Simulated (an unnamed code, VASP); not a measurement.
**Zn2SeS in two plane-wave programs**

Wanted: the spread between two codes on one cell, functional and k mesh. Of the first pair: The structure shown is the start of the unnamed-code relaxation below; VASP solves that cell, so the two are compared at the walk's first step.

Program: the unnamed code. Level of theory: plane waves, with VASP 6.6.1 beside it; PBE. Results are calculated unless marked as measured.

## (1) Set-up

The cell holds 4 atoms: 1 Se, 2 Zn and 1 S. Cell: a = 3.993 Å, b = 3.993 Å, c = 29.613 Å, α = 90.0°, β = 90.0°, γ = 90.0°. As first built, before any earlier steps moved the atoms or strained the cell (in the runner's words): the Se of the upper face replaced by S in a single layer of ZnSe. Vacuum lies along c. The height across the vacuum is the one that the program set for its solve, not the one typed.

## (2) the unnamed code: relaxation, PBE

The unnamed code runs on its default PAW (the set named soft_2) files.

The two programs are compared at the cell with which this relaxation starts, whose forces are those of its first step.

input.yaml reads:

```yaml
crystal:
  lattice:
    - [3.99312767, 0.0, 0.0]
    - [0.0, 3.99312767, 0.0]
    - [0.0, 0.0, 18.9900116]
  atoms:
    - { symbol: Se, position: [0.0, 0.0, 0.42346997] }
    - { symbol: Zn, position: [0.0, 0.5, 0.5] }
    - { symbol: Zn, position: [0.5, 0.0, 0.5] }
    - { symbol: S, position: [0.5, 0.5, 0.57653003] }
  periodic: [true, true, false]
kpoints:
  mp_grid: { grid: [7, 7, 1] }
scf:
  occupations: { method: fermi_dirac, width: 0.05 }
hamiltonian:
  xc: pbe
  pseudopotentials: { kind: paw }
output:
  forces: true
  stress: true
relax:
  f_tol: 0.02
  max_steps: 50
  cell: {}
```

On the command line:

```console
$ dft run input.yaml --threads 4 --pin off --max-ram 8192MiB --backend cpu --events-out ev --progress --plain --runs-dir out
```

Numbers of over 12 decimals in the logs are rounded to 6 here.

The log of the run:

```text
Warning: crystal.periodic: the lattice vector that does not repeat stood 0.000° off the slab's normal, 18.990 Å along it as the deck builds it. The run solves the slab on a vector along the normal, 29.613 Å long, with every atom where it was (on the deck's vector they left 16.08 Å outside them, and the widest stretch free of ions among them is 1.45 Å). A fractional position that the run reports is one of the run's ce [...]
crystal.periodic: the lattice vector that does not repeat stood 0.000° off the slab's normal, 18.990 Å along it as the deck builds it. The run solves the slab on a vector along the normal, 29.613 Å long, with every atom where it was (on the deck's vector they left 16.08 Å outside them, and the widest stretch free of ions among them is 1.45 Å). A fractional position that the run reports is one of the run's cell, which [...]
Engine: dft, x86_64-unknown-linux-gnu
Pseudopotentials: kind: paw
Pseudopotential: Se, paw, valence charge 16, recommended cutoff 420 eV (normal), Se.paw
Pseudopotential: Zn, paw, valence charge 12, recommended cutoff 420 eV (normal), Zn.paw
Pseudopotential: S, paw, valence charge 6, recommended cutoff 420 eV (normal), S.paw
Functional definition: PBE
  parameter kappa = 0.804
  parameter beta = 0.066725
  exchange = pbe_x(kappa = kappa, mu = beta*pi^2/3)
  correlation = pbe_c(beta = beta)
Crystal: 4 atoms, lattice volume = 472.185 Å³
Basis set: ecut = 420 eV, 9219 PW (Γ), exchange–correlation on 54×54×400 points (8 copies of the dense FFT grid, shifted against one another)
Bands: 28, of which v1, the nominal top of the filled ones, is band 23 counted from 1 (22 counted from 0)
Symmetry: 8 space group operations
Space group: P4mm (ITA 99), of the structure as read, at distance tolerance 7.8e-5 Å
k-points: 10 of 49
Non-local potential: Se, projectors of the file, l = 0: 2, l = 1: 2, l = 2: 3, l = 3: 1
Non-local potential: Zn, projectors of the file, l = 0: 2, l = 1: 2, l = 2: 3, l = 3: 1
Non-local potential: S, projectors of the file, l = 0: 2, l = 1: 2, l = 2: 2
PAW form: soft (Blöchl's): semilocal exchange-correlation on the pseudo side does not see the compensation charge
PAW one-centre angular grid: Se, 590 points (default); XC on 64 Gauss nodes
PAW one-centre angular grid: Zn, 590 points (default); XC on 64 Gauss nodes
PAW one-centre angular grid: S, 110 points (default); XC on 64 Gauss nodes
Initial density: superposition of atomic densities (neutral atoms: chi_scale 0, normalization atom), corrected by the library's trained network
Initial wavefunctions: pseudopotential atomic-orbital guess
Functional: x = pbe(κ = 0.804, μ = 0.219515), c = pbe(β = 0.066725)
SCF iter   1: F=—  HF=-13011.379766 eV  |F-HF|=—  |Δ(HF+E_count)|=         —  Δρ=1.08e-3  dr2=2.41e-2  ethr=1.77e-3  ⟨swp⟩=14.9  Hψ=2118  notcnv=0
[...]
SCF 2 converged in 7 iterations: F = -13011.445551 eV  dr2 = 1.59e-7
relax step   2: F+E_penalty+E_count = -13011.44555128 eV  Δ(F+E_penalty+E_count) = -6.911e-2 eV  max|allowed force component| = 1.953e-1 eV/Å  Δτ_max = 0.0545 Å  P = +0.257 N/m  Ω = 479.303 Å³  energy of the carried Pulay correction = -5.021e-4 eV  fix = [c, alpha, beta]  reactions: c +0.000 N/m  (7 SCF iters, dr2 threshold 4.00e-7 eV, accepted)
[...]
relax step   3: F+E_penalty+E_count = -13011.45047926 eV  Δ(F+E_penalty+E_count) = -4.928e-3 eV  max|allowed force component| = 1.174e-2 eV/Å  Δτ_max = 0.0228 Å  P = +0.127 N/m  Ω = 483.360 Å³  energy of the carried Pulay correction = -7.849e-4 eV  fix = [c, alpha, beta]  reactions: c +0.000 N/m  (6 SCF iters, dr2 threshold 4.00e-7 eV, accepted)
[...]
relax step   4: F+E_penalty+E_count = -13011.45057635 eV  Δ(F+E_penalty+E_count) = -9.710e-5 eV  max|allowed force component| = 1.939e-2 eV/Å  Δτ_max = 0.0007 Å  P = +0.010 N/m  Ω = 484.692 Å³  energy of the carried Pulay correction = -8.773e-4 eV  fix = [c, alpha, beta]  reactions: c +0.000 N/m  (6 SCF iters, dr2 threshold 2.44e-8 eV, accepted)
[...]
relax step   5: F+E_penalty+E_count = -13011.45149256 eV  Δ(F+E_penalty+E_count) = -9.162e-4 eV  max|allowed force component| = 1.980e-2 eV/Å  Δτ_max = 0.0000 Å  P = +0.011 N/m  Ω = 484.692 Å³  fix = [c, alpha, beta]  reactions: c +0.000 N/m  stress off target by 1.15e-2 N/m on what of the cell is left free  SCF on the basis re-selected at this cell (its energy is not comparable with the rows above)  (9 SCF iters)
basis re-selected at this cell: Δ(F+E_penalty+E_count) = -9.162e-4 eV, ΔP = +0.001 N/m vs the last step (what re-selecting the basis moved, of the pressure what is left beyond the Pulay correction that the steps carried, after the strain that the cell walked since its last selection, with what the two solves' SCF thresholds leave and, on support functions, any second-order correction that the steps lacked; it is no measure of the basis error at this ecutwfc). The dense FFT grid was sized anew with the basis: this SCF ran on 30×30×200 points, the steps before it on 27×27×200, so part of this shift can come from that change (see relax.cell in the input reference). [rest of the remark cut]
SCF converged after 9 iterations
Free energy (F): -13011.451493 eV
Harris-Foulkes:  -13011.451493 eV  (|F-HF|=6.95e-9)
Internal energy: -13011.451493 eV  (E = F + TS)
E sigma→0 (E₀):  -13011.451493 eV
Fermi energy:    -5.012002 eV
--- Per-component energies (eV) ---
  E_band       = -946.835393
  E_kinetic    = 485.606155
  E_local      = -78777.154743  (includes V_loc(G=0)·N_el)
  E_nonlocal   = 662.949533
  E_hartree    = 38776.315273
  E_xc         = -474.437750
  E_vxc        = -287.818400  (∫ρ·V_xc dr)
  E_paw        = -6169.243828  (= ΣΔE_a)
  E_vpaw       = -583.046813  (= ΣTr[D̂ρ^β])
  E_aug_tail   = -0.001309  (compensation charges beyond the density's cutoff)
  E_ewald      = 32484.515176
  E_smearing   = -0.000000  (= −TS)
  E_closure    = 0.000000  (closes the sum)
  Σ components = -13011.451493   (vs F -13011.451493, Δ=0.00e0)
--- Forces (eV/Å), atoms counted from 1 ---
  atom   1  Se     0.00000000     0.00000000     0.01980133
  atom   2  Zn    -0.00000000     0.00000000    -0.00186314
  atom   3  Zn     0.00000000     0.00000000    -0.00186314
  atom   4  S     -0.00000000     0.00000000    -0.01607415
  max |Σ_I F_I| component: 9.05e-7 eV/Å
--- 2D stress c σ (N/m, compression-positive) ---
        0.011480       0.000000      -0.000000
        0.000000       0.011480       0.000000
       -0.000000       0.000000       0.000000
  P = ½ c Tr σ = 0.0115 N/m
--- Relaxed structure (4 steps of the walk, 4 accepted, 1 SCFs on fresh bases) ---
  F+E_penalty+E_count = -13011.45149256 eV   max|allowed force component| = 1.980e-2 eV/Å   (the final SCF, on the basis selected at the relaxed cell)
  cell:  # Å, volume = 484.6921 Å³
    - [4.045667, 0.0, 0]
    - [0.0, 4.045667, 0.0]
    - [0, 0.0, 29.613225]
  atoms:
    - { symbol: Se, position: [0, 0.0, 0.271199] }
    - { symbol: Zn, position: [0, 0.5, 0.322112] }
    - { symbol: Zn, position: [0.5, 0.0, 0.322112] }
    - { symbol: S, position: [0.5, 0.5, 0.367114] }
```

Wall time 11 s (4 threads of Intel Xeon Platinum 8488C (Sapphire Rapids), shared host); peak memory 0.84 GiB.

## (3) VASP: single point, PBE, start cell, pair 1

The same cell, functional, mesh and smearing now go to VASP, with its own data sets.

Lines of VASP's logs that name or quote its potential files are left out.

INCAR reads:

```
SYSTEM = Zn2SeS
PREC = Accurate
ENCUT = 400
EDIFF = 1E-06
NELM = 120
ISMEAR = -1
SIGMA = 0.05
LREAL = .FALSE.
ALGO = Normal
GGA = PE
NBANDS = 24
LORBIT = 11
LWAVE = .FALSE.
LCHARG = .FALSE.
ISIF = 2
LDIPOL = .TRUE.
IDIPOL = 3
DIPOL = 0.5 0.5 0.321
LVHAR = .TRUE.
LASPH = .TRUE.
GGA_COMPAT = .FALSE.
EFERMI = MIDGAP
NELMDL = -8
KPAR = 2
```

POSCAR reads:

```
Zn2SeS
1.0
    3.9931280000      0.0000000000      0.0000000000
    0.0000000000      3.9931280000      0.0000000000
    0.0000000000      0.0000000000     29.6132250000
Se Zn S
1 2 1
Direct
    0.0000000000      0.0000000000      0.2715577246
    0.0000000000      0.5000000000      0.3206339735
    0.5000000000      0.0000000000      0.3206339735
    0.5000000000      0.5000000000      0.3697102224
```

KPOINTS reads:

```
Automatic mesh
0
Gamma
7 7 1
0 0 0
```

The projector-augmented-wave data sets are Se, Zn and S (PBE family, release 64).

On the command line:

```console
$ mpirun -np 2 vasp_std
```

The log of the run:

```text
[banner, memory and clock lines left out]
running    2 mpi-ranks, on    1 nodes
 distrk:  each k-point on    1 cores,    2 groups
 distr:  one band on    1 cores,    1 groups

 POSCAR found type information on POSCAR SeZnS
 POSCAR found :  3 types and       4 ions
 LDA part: xc-table for (Slater+PW92), standard interpolation
 POSCAR, INCAR and KPOINTS ok, starting setup
 FFT: planning ... GRIDC
 FFT: planning ... GRID_SOFT
 FFT: planning ... GRID
 WAVECAR not read
 entering main loop
       N       E                     dE             d eps       ncg     rms          rms(c)
DAV:   1     0.190778302055E+03    0.19078E+03   -0.11851E+04   520   0.919E+02
DAV:   2     0.121667531056E+02   -0.17861E+03   -0.17491E+03   608   0.230E+02
DAV:   3    -0.120373390454E+02   -0.24204E+02   -0.24047E+02   552   0.794E+01
DAV:   4    -0.128265542701E+02   -0.78922E+00   -0.78737E+00   600   0.160E+01
DAV:   5    -0.128441132119E+02   -0.17559E-01   -0.17557E-01   600   0.233E+00
DAV:   6    -0.128447806027E+02   -0.66739E-03   -0.66644E-03   632   0.470E-01
DAV:   7    -0.128448189760E+02   -0.38373E-04   -0.38373E-04   664   0.111E-01
DAV:   8    -0.128448209423E+02   -0.19662E-05   -0.19661E-05   616   0.225E-02    0.862E+00
DAV:   9    -0.119942720643E+02    0.85055E+00   -0.22267E+00   744   0.391E+01    0.721E+00
DAV:  10    -0.120017333327E+02   -0.74613E-02   -0.10822E+00   584   0.698E+00    0.264E+00
DAV:  11    -0.119956787746E+02    0.60546E-02   -0.42951E-02   720   0.146E+00    0.455E-01
DAV:  12    -0.119951005629E+02    0.57821E-03   -0.13616E-02   640   0.130E+00    0.161E-01
DAV:  13    -0.119953274030E+02   -0.22684E-03   -0.12467E-03   592   0.284E-01    0.114E-01
DAV:  14    -0.119956029917E+02   -0.27559E-03   -0.20431E-04   616   0.869E-02    0.560E-02
DAV:  15    -0.119958188921E+02   -0.21590E-03   -0.11358E-04   608   0.787E-02    0.138E-02
DAV:  16    -0.119958685549E+02   -0.49663E-04   -0.18952E-05   680   0.618E-02    0.941E-03
DAV:  17    -0.119959194847E+02   -0.50930E-04   -0.50796E-06   512   0.118E-02    0.572E-03
DAV:  18    -0.119959952034E+02   -0.75719E-04   -0.10752E-05   512   0.213E-02    0.280E-03
DAV:  19    -0.119960210214E+02   -0.25818E-04   -0.20880E-06   528   0.994E-03    0.188E-03
DAV:  20    -0.119960613856E+02   -0.40364E-04   -0.66577E-06   528   0.816E-03    0.184E-03
DAV:  21    -0.119960687651E+02   -0.73794E-05   -0.76733E-07   512   0.685E-03    0.894E-04
DAV:  22    -0.119960726275E+02   -0.38624E-05   -0.25987E-07   472   0.203E-03    0.460E-04
DAV:  23    -0.119960763423E+02   -0.37148E-05   -0.25994E-07   472   0.263E-03    0.707E-04
DAV:  24    -0.119960768561E+02   -0.51378E-06   -0.18401E-08   480   0.632E-04
   1 F= -.11996077E+02 E0= -.11996077E+02  d E =-.125752E-11
```

(Part 1 of 2 ends here.)

[Lines on the potential files, build, host, timing and source positions are cut from VASP's logs without a mark.]

[Logs are printed without paths, hosts, clocks, repeated set-up lines and the standing remarks that a program may print on its own settings, such as how far it seeks lower states.]

[Hosts, paths, dates, database ids (printed as entryN), source tags and the programs' standing remarks are cut or masked in the printed files.]

[VASP runs that did not converge can be left out without a line of their own.]
